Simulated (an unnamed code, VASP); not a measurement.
# H19C13O12 (amorphous polycarbonate of ethylene at 300 K): VASP beside the unnamed code

One calculation is typed for both programs; each brings its own data sets. How far apart do they land? The cell is taken from a series of runs on this material, whose earlier steps may have relaxed, scaled, displaced or heated it; both programs get it as it stands.

Program: the unnamed code. Level of theory: plane waves, with VASP 6.6.1 beside it; PBE with D3(BJ). Results are calculated unless marked as measured.

### Step 1. Set-up

The cell holds 176 atoms: 52 C, 48 O and 76 H. Cell: a = 12.392 Å, b = 12.392 Å, c = 12.392 Å, α = 90.0°, β = 90.0°, γ = 90.0°. As first built, before any earlier steps moved the atoms or strained the cell (in the runner's words): 2 polycarbonate of ethylene chains of 8 units placed at random, at 1.28 g/cm^3; overlaps pushed apart, then 20 ps at 800 K with MMFF94 bonds, angles, torsions, charges and radii (Halgren, J. Comput. Chem. 17, 490 (1996)) in harmonic and 12-6 forms; charges of ions scaled by 0.8. Snapshot after 30 ps at 300 K and fixed volume.

### Step 2. The unnamed code: single point, PBE with D3(BJ)

The unnamed code runs on its default PAW (the set named soft_2) files.

A single point takes one fixed geometry, so differences don't come from the geometry; what else differs is listed under the comparison.

input.yaml reads:

```yaml
crystal:
  lattice:
    - [12.39198, 0.0, 0.0]
    - [0.0, 12.39198, 0.0]
    - [0.0, 0.0, 12.39198]
  atoms:
    - { symbol: C, position: [0.46375, 0.91772, 0.73245] }
    - { symbol: O, position: [0.5072, 0.90011, 0.6255] }
    - { symbol: C, position: [0.60868, 0.9341, 0.61139] }
    - { symbol: O, position: [0.6656, 0.9781, 0.67833] }
    - { symbol: O, position: [0.63728, 0.9104, 0.50908] }
    - { symbol: C, position: [0.74921, 0.93173, 0.48272] }
    - { symbol: C, position: [0.82454, 0.85123, 0.53394] }
    - { symbol: O, position: [0.79828, 0.74538, 0.49177] }
    - { symbol: C, position: [0.84259, 0.6631, 0.54701] }
    - { symbol: O, position: [0.90221, 0.67096, 0.62439] }
    - { symbol: O, position: [0.80943, 0.57076, 0.50008] }
    - { symbol: C, position: [0.85137, 0.47297, 0.54775] }
    - { symbol: C, position: [0.79538, 0.44833, 0.65531] }
    - { symbol: O, position: [0.80349, 0.33481, 0.68074] }
    - { symbol: C, position: [0.9017, 0.30086, 0.71042] }
    - { symbol: O, position: [0.98406, 0.35456, 0.71026] }
    - { symbol: O, position: [0.89299, 0.19665, 0.73966] }
    - { symbol: C, position: [0.99356, 0.14022, 0.75674] }
    - { symbol: C, position: [0.02769, 0.08092, 0.65541] }
    - { symbol: O, position: [0.07343, 0.15336, 0.57597] }
    - { symbol: C, position: [0.0078, 0.1865, 0.49509] }
    - { symbol: O, position: [0.91484, 0.15885, 0.48123] }
    - { symbol: O, position: [0.05648, 0.25598, 0.42759] }
    - { symbol: C, position: [0.16963, 0.28386, 0.44134] }
    - { symbol: C, position: [0.18044, 0.38013, 0.5174] }
    - { symbol: O, position: [0.29281, 0.39797, 0.54327] }
    - { symbol: C, position: [0.34961, 0.4544, 0.47006] }
    - { symbol: O, position: [0.31556, 0.49199, 0.38603] }
    - { symbol: O, position: [0.45194, 0.46077, 0.50669] }
    - { symbol: C, position: [0.52426, 0.52853, 0.44536] }
[... 140 atom lines left out ...]
    - { symbol: H, position: [0.55388, 0.00284, 0.12486] }
    - { symbol: H, position: [0.6643, 0.8831, 0.23669] }
    - { symbol: H, position: [0.67269, 0.78625, 0.13306] }
    - { symbol: H, position: [0.46318, 0.84304, 0.25467] }
    - { symbol: H, position: [0.47506, 0.7451, 0.1509] }
    - { symbol: H, position: [0.54289, 0.72603, 0.27517] }
kpoints:
  mp_grid: { grid: [1, 1, 1] }
hamiltonian:
  xc: pbe
  dispersion: d3bj
scf:
  occupations: { method: fermi_dirac, width: 0.05 }
output:
  forces: true
  stress: true
  populations: true
  dos:
    method: { smearing: { sigma: 0.1 } }
    de: 0.1
    projected: { site_lists: { C: [C], H: [H], O: [O] } }
  eigenvalues: true
```

Launch:

```
dft run input.yaml --threads 4 --pin off --max-ram 8192MiB --backend cpu --events-out ev --progress --plain --runs-dir out
```

Numbers of over 12 decimals in the logs are rounded to 6 here.

The log of the run:

```text
Engine: dft, x86_64-unknown-linux-gnu
Pseudopotentials: kind: paw
Pseudopotential: C, paw, valence charge 4, recommended cutoff 420 eV (normal), C.paw
Pseudopotential: O, paw, valence charge 6, recommended cutoff 420 eV (normal), O.paw
Pseudopotential: H, paw, valence charge 1, recommended cutoff 420 eV (normal), H.paw
Functional definition: PBE
  parameter kappa = 0.804
  parameter beta = 0.066725
  exchange = pbe_x(kappa = kappa, mu = beta*pi^2/3)
  correlation = pbe_c(beta = beta)
Crystal: 176 atoms, lattice volume = 1902.927 Å³
Basis set: ecut = 420 eV, 37193 PW (Γ), exchange–correlation on 180×180×180 points (8 copies of the dense FFT grid, shifted against one another)
Bands: 462, of which v1, the nominal top of the filled ones, is band 286 counted from 1 (285 counted from 0)
Symmetry: 1 space group operations
Space group: P1 (ITA 1), of the structure as read, at distance tolerance 1.2e-4 Å
k-points: 1
Non-local potential: C, projectors of the file, l = 0: 2, l = 1: 2, l = 2: 1
Non-local potential: O, projectors of the file, l = 0: 2, l = 1: 2, l = 2: 1
Non-local potential: H, projectors of the file, l = 0: 2, l = 1: 1
PAW form: soft (Blöchl's): semilocal exchange-correlation on the pseudo side does not see the compensation charge
PAW one-centre angular grid: C, 110 points (default); XC on 64 Gauss nodes
PAW one-centre angular grid: O, 110 points (default); XC on 64 Gauss nodes
PAW one-centre angular grid: H, 110 points (default); XC on 64 Gauss nodes
Initial density: superposition of atomic densities (neutral atoms: chi_scale 0, normalization atom), corrected by the library's trained network
Initial wavefunctions: pseudopotential atomic-orbital guess
Functional: x = pbe(κ = 0.804, μ = 0.219515), c = pbe(β = 0.066725)
SCF iter   1: F=—  HF=-41481.864931 eV  |F-HF|=—  |Δ(HF+E_count)|=         —  Δρ=4.59e-3  dr2=4.70e-1  ethr=1.77e-3  ⟨swp⟩=6.0  Hψ=2043  notcnv=0  defer=28
preconditioner: auto → Resta (q_TF=auto, 2.233 Å⁻¹)  ε∞=2.4  [insulator: Δε(μ)=5.642 eV  Ē_g=17.018 eV  σ=0.050 eV  W_gap=1.00  n_scr=364 (ndim 8)  ℏωp=20.4 eV  f_vac=0.271  D(μ)=0.00/eV (n_scr^D=0)  ε∞_Penn≈2.4]
SCF iter   2: F=—  HF=-41481.795421 eV  |F-HF|=—  |Δ(HF+E_count)|=   6.95e-2  Δρ=2.24e-3  dr2=1.03e-1  ethr=8.21e-5  ⟨swp⟩=2.0  Hψ=693  notcnv=0  defer=167
SCF iter   3: F=—  HF=-41481.800823 eV  |F-HF|=—  |Δ(HF+E_count)|=   5.40e-3  Δρ=1.24e-3  dr2=3.23e-2  ethr=1.80e-5  ⟨swp⟩=3.0  Hψ=579  notcnv=0  defer=167
SCF iter   4: F=—  HF=-41481.796708 eV  |F-HF|=—  |Δ(HF+E_count)|=   4.12e-3  Δρ=4.72e-4  dr2=5.29e-3  ethr=5.64e-6  ⟨swp⟩=2.0  Hψ=576  notcnv=0  defer=167
SCF iter   5: F=—  HF=-41481.795850 eV  |F-HF|=—  |Δ(HF+E_count)|=   8.58e-4  Δρ=1.59e-4  dr2=6.98e-4  ethr=9.25e-7  ⟨swp⟩=2.0  Hψ=549  notcnv=0  defer=167
SCF iter   6: F=—  HF=-41481.795693 eV  |F-HF|=—  |Δ(HF+E_count)|=   1.57e-4  Δρ=9.54e-5  dr2=1.59e-4  ethr=1.22e-7  ⟨swp⟩=2.0  Hψ=577  notcnv=0  defer=167
SCF iter   7: F=—  HF=-41481.795654 eV  |F-HF|=—  |Δ(HF+E_count)|=   3.97e-5  Δρ=2.79e-5  dr2=1.42e-5  ethr=2.78e-8  ⟨swp⟩=2.0  Hψ=577  notcnv=0  defer=167
SCF iter   8: F=—  HF=-41481.799518 eV  |F-HF|=—  |Δ(HF+E_count)|=   3.86e-3  Δρ=1.25e-5  dr2=2.80e-6  ethr=2.48e-9  ⟨swp⟩=2.0  Hψ=713  notcnv=0  defer=167
SCF iter   9: F=—  HF=-41481.799518 eV  |F-HF|=—  |Δ(HF+E_count)|=   5.72e-7  Δρ=5.53e-6  dr2=5.54e-7  ethr=4.90e-10  ⟨swp⟩=2.0  Hψ=578  notcnv=0  defer=167
SCF iter  10: F=-41481.799518 eV  HF=-41481.799518 eV  |F-HF|=2.53e-8  |Δ(HF+E_count)|=   1.07e-7  Δρ=1.58e-6  dr2=5.07e-8  ethr=1.75e-11  ⟨swp⟩=12.0  Hψ=2880  notcnv=0
SCF 1 converged in 10 iterations: F = -41481.799518 eV  dr2 = 5.07e-8
  greatest PAW one-centre occupation: 0.877 electrons in one spin orbital (limit 2), on the O atom at site 133 (counted from 0), in its partial waves of l = 0
SCF converged after 10 iterations
Free energy (F): -41481.799518 eV
Harris-Foulkes:  -41481.799518 eV  (|F-HF|=2.53e-8)
Internal energy: -41481.799518 eV  (E = F + TS)
E sigma→0 (E₀):  -41481.799518 eV
Fermi energy:    1.853618 eV
--- Per-component energies (eV) ---
  E_band       = -4855.355971
  E_kinetic    = 14171.667688
  E_local      = -49932.220442  (includes V_loc(G=0)·N_el)
  E_nonlocal   = 3846.324839
  E_hartree    = 18811.277017
  E_xc         = -6677.353397
  E_vxc        = -8431.233176  (∫ρ·V_xc dr)
  E_paw        = -12805.136952  (= ΣΔE_a)
  E_vpaw       = -2132.463318  (= ΣTr[D̂ρ^β])
  E_aug_tail   = 0.014196  (compensation charges beyond the density's cutoff)
  E_ewald      = -8887.246924
  E_disp       = -9.125542  (pairwise vdW)
  E_smearing   = -0.000000  (= −TS)
  E_closure    = -0.000000  (closes the sum)
  Σ components = -41481.799518   (vs F -41481.799518, Δ=0.00e0)
--- Forces (eV/Å), atoms counted from 1 ---
  atom   1  C      0.00916465     0.01296973    -0.01742279
  atom   2  O     -0.07347062    -0.02853546    -0.03982045
[...]
0.014314      -0.069082      -0.199791
       -0.069082      -0.028802       0.032498
       -0.199791       0.032497      -0.276378
  P = ⅓ Tr σ = -0.0970 GPa (-0.970 kbar)
--- Band table (eV) ---
  k-point 0: bands = [... 282 lower, -1.1206, -1.0131, -0.9534, -0.8841, 4.5784, 4.7540, 4.8217, 4.8796, ... 172 higher]
--- Löwdin populations: 176 sites ---
  site symbol       q [e]
     0      C      4.2267
     1      O      6.2677
     2      C      3.2942
     3      O      6.4390
     4      O      6.2855
     5      C      4.0539
     6      C      4.0641
     7      O      6.2805
     8      C      3.2966
     9      O      6.4313
    10      O      6.2714
    11      C      4.0755
    12      C      4.0665
    13      O      6.2549
    14      C      3.2948
    15      O      6.4456
    16      O      6.2706
    17      C      4.0621
    18      C      4.0619
    19      O      6.2936
    20      C      3.2946
    21      O      6.4271
    22      O      6.2689
    23      C      4.0693
[...]
168      H      0.7926
   169      H      0.8070
   170      H      0.7928
   171      H      0.8317
   172      H      0.8164
   173      H      0.8111
   174      H      0.8117
   175      H      0.8172
  spilling = 0.013003 (of n_electrons = 572.000000)
```

Run time: 14 s. Hardware: 4 threads of AMD EPYC 9R45 (Zen 5), shared host; peak memory 2.8 GiB.

The column dr2 measures how far the density is from self-consistency, as an energy; F and HF (Harris–Foulkes) agree once it is small.

### Step 3. VASP: single point, PBE with D3(BJ)

The same cell, functional, mesh and smearing now go to VASP, with its own data sets.

Lines of VASP's logs that name or quote its potential files are left out.

INCAR reads:

```
SYSTEM = H19C13O12
PREC = Accurate
ENCUT = 600
EDIFF = 1E-06
NELM = 120
ISMEAR = -1
SIGMA = 0.05
LREAL = Auto
ALGO = Normal
GGA = PE
IVDW = 12
NBANDS = 409
LORBIT = 11
LWAVE = .FALSE.
LCHARG = .FALSE.
ISIF = 2
LASPH = .TRUE.
GGA_COMPAT = .FALSE.
EFERMI = MIDGAP
```

POSCAR reads:

```
H19C13O12
1.0
   12.3919800000      0.0000000000      0.0000000000
    0.0000000000     12.3919800000      0.0000000000
    0.0000000000      0.0000000000     12.3919800000
C O H
52 48 76
Direct
    0.4637500000      0.9177200000      0.7324500000
    0.6086800000      0.9341000000      0.6113900000
    0.7492100000      0.9317300000      0.4827200000
    0.8245400000      0.8512300000      0.5339400000
    0.8425900000      0.6631000000      0.5470100000
    0.8513700000      0.4729700000      0.5477500000
    0.7953800000      0.4483300000      0.6553100000
    0.9017000000      0.3008600000      0.7104200000
    0.9935600000      0.1402200000      0.7567400000
    0.0276900000      0.0809200000      0.6554100000
    0.0078000000      0.1865000000      0.4950900000
    0.1696300000      0.2838600000      0.4413400000
    0.1804400000      0.3801300000      0.5174000000
    0.3496100000      0.4544000000      0.4700600000
    0.5242600000      0.5285300000      0.4453600000
    0.5376000000      0.6378100000      0.4988800000
    0.5297600000      0.6217500000      0.6895900000
    0.5410500000      0.5936000000      0.8777800000
    0.6280200000      0.5784700000      0.9617100000
    0.6609200000      0.3904800000      0.9694800000
    0.6946200000      0.2046100000      0.9362000000
    0.6106900000      0.1665600000      0.8544000000
    0.4470600000      0.2661400000      0.8716700000
    0.2819000000      0.3540500000      0.9132100000
    0.2992700000      0.4248800000      0.0121900000
    0.2676500000      0.3709700000      0.1182400000
    0.8502000000      0.4207500000      0.1844100000
    0.7314300000      0.2997700000      0.2682600000
    0.6171700000      0.1669200000      0.3416900000
    0.5061100000      0.2174900000      0.3266300000
[... 140 atom lines left out ...]
    0.5538800000      0.0028400000      0.1248600000
    0.6643000000      0.8831000000      0.2366900000
    0.6726900000      0.7862500000      0.1330600000
    0.4631800000      0.8430400000      0.2546700000
    0.4750600000      0.7451000000      0.1509000000
    0.5428900000      0.7260300000      0.2751700000
```

KPOINTS reads:

```
Automatic mesh
0
Gamma
1 1 1
0 0 0
```

The projector-augmented-wave data sets are C, O and H (PBE family, release 64).

Launch:

```
export OMP_NUM_THREADS=3
mpirun -np 1 vasp_gam
```

The log of the run:

```text
[banner, memory and clock lines left out]
running    1 mpi-ranks, on    1 nodes
[...]
Offloading initialized ...    1 GPUs detected
[...]
LDA part: xc-table for (Slater+PW92), standard interpolation
 POSCAR, INCAR and KPOINTS ok, starting setup
[...]
entering main loop
       N       E                     dE             d eps       ncg     rms          rms(c)
DAV:   1     0.517324829396E+04    0.51732E+04   -0.34041E+05   826   0.148E+03
DAV:   2    -0.591938502748E+03   -0.57652E+04   -0.54922E+04  1035   0.341E+02
DAV:   3    -0.113940750743E+04   -0.54747E+03   -0.54237E+03   996   0.110E+02
DAV:   4    -0.115196858915E+04   -0.12561E+02   -0.12501E+02  1012   0.178E+01
[...]
DAV:  19    -0.107359306226E+04    0.17690E-05   -0.35250E-06   916   0.533E-03    0.199E-03
DAV:  20    -0.107359306102E+04    0.12394E-05   -0.56153E-07   660   0.410E-03    0.143E-03
DAV:  21    -0.107359306070E+04    0.31662E-06   -0.11367E-06   716   0.297E-03
   1 F= -.10827173E+04 E0= -.10827173E+04  d E =0.000000E+00
```

OUTCAR, selected parts (step 3):

```text
  FREE ENERGIE OF THE ION-ELECTRON SYSTEM (eV)
  ---------------------------------------------------
  free  energy   TOTEN  =     -1082.7172591687 eV

  energy  without entropy=    -1082.7172591687  energy(sigma->0) =    -1082.71725917
```

The run ends at a pressure of 0.23 GPa, with forces up to 0.49 eV/Å.

### Step 4. Comparison

Known differences besides the potentials themselves: the cutoff is 420 eV in the unnamed code and 600 eV in VASP (PREC = Accurate, projectors in real space). Total energies have different zeros and are not compared.

The two programs side by side:

```
              quantity  unnamed  VASP  difference
        pressure (GPa)   -0.10   0.23       -0.33
gap on the k mesh (eV)   5.463  5.463      -0.001
```

Forces on 8 of the 176 atoms, those with the largest forces and the largest differences (eV/Å; atoms numbered as in POSCAR):

```
atom         unnamed x, y, z            VASP x, y, z
 C17   -0.677, -0.044, 0.047   -0.401, -0.054, 0.037
 C23    0.414, 0.194, -0.162   0.319, -0.031, -0.006
 C34   -0.285, -0.252, 0.467   -0.171, -0.167, 0.216
 C40     0.215, 0.154, 0.429     0.133, 0.079, 0.168
 C46   -0.189, -0.110, 0.456   -0.127, -0.064, 0.232
 O57   -0.005, 0.054, -0.038     0.280, 0.092, 0.326
 O63   0.028, -0.004, -0.001  -0.413, -0.141, -0.065
 O66  -0.051, -0.037, -0.029   -0.211, 0.142, -0.424
```

The forces differ by 102 meV/Å r.m.s., which is 91.4 % of the r.m.s. force of 0.111 eV/Å (both taken over all components). A gap on the mesh is an upper bound, since the band edges may lie between its points.

### Step 5. Results

- r.m.s. force difference (single point, PBE with D3(BJ)): 102 meV/Å

The r.m.s. force difference is 102 meV/Å (single point, PBE with D3(BJ)), beyond the 12 meV/Å picked in this series as the mark of a large difference. What causes the difference of the single point, PBE with D3(BJ) pair stays open here. How closely two codes agree says nothing of how well the functional describes the real material.

[Lines on the potential files, build, host, timing and source positions are cut from VASP's logs without a mark.]

[Logs are printed without paths, hosts, clocks, repeated set-up lines and the standing remarks that a program may print on its own settings, such as how far it seeks lower states.]

[Hosts, paths, dates, database ids (printed as entryN), source tags and the programs' standing remarks are cut or masked in the printed files.]

[VASP runs that did not converge can be left out without a line of their own.]

[The MMFF94 radii named for the starting cell were scaled by 0.96; in molecules described by MMFF94, hydrogen bound to N, O or S took a small fixed 12-6 site in their place.]
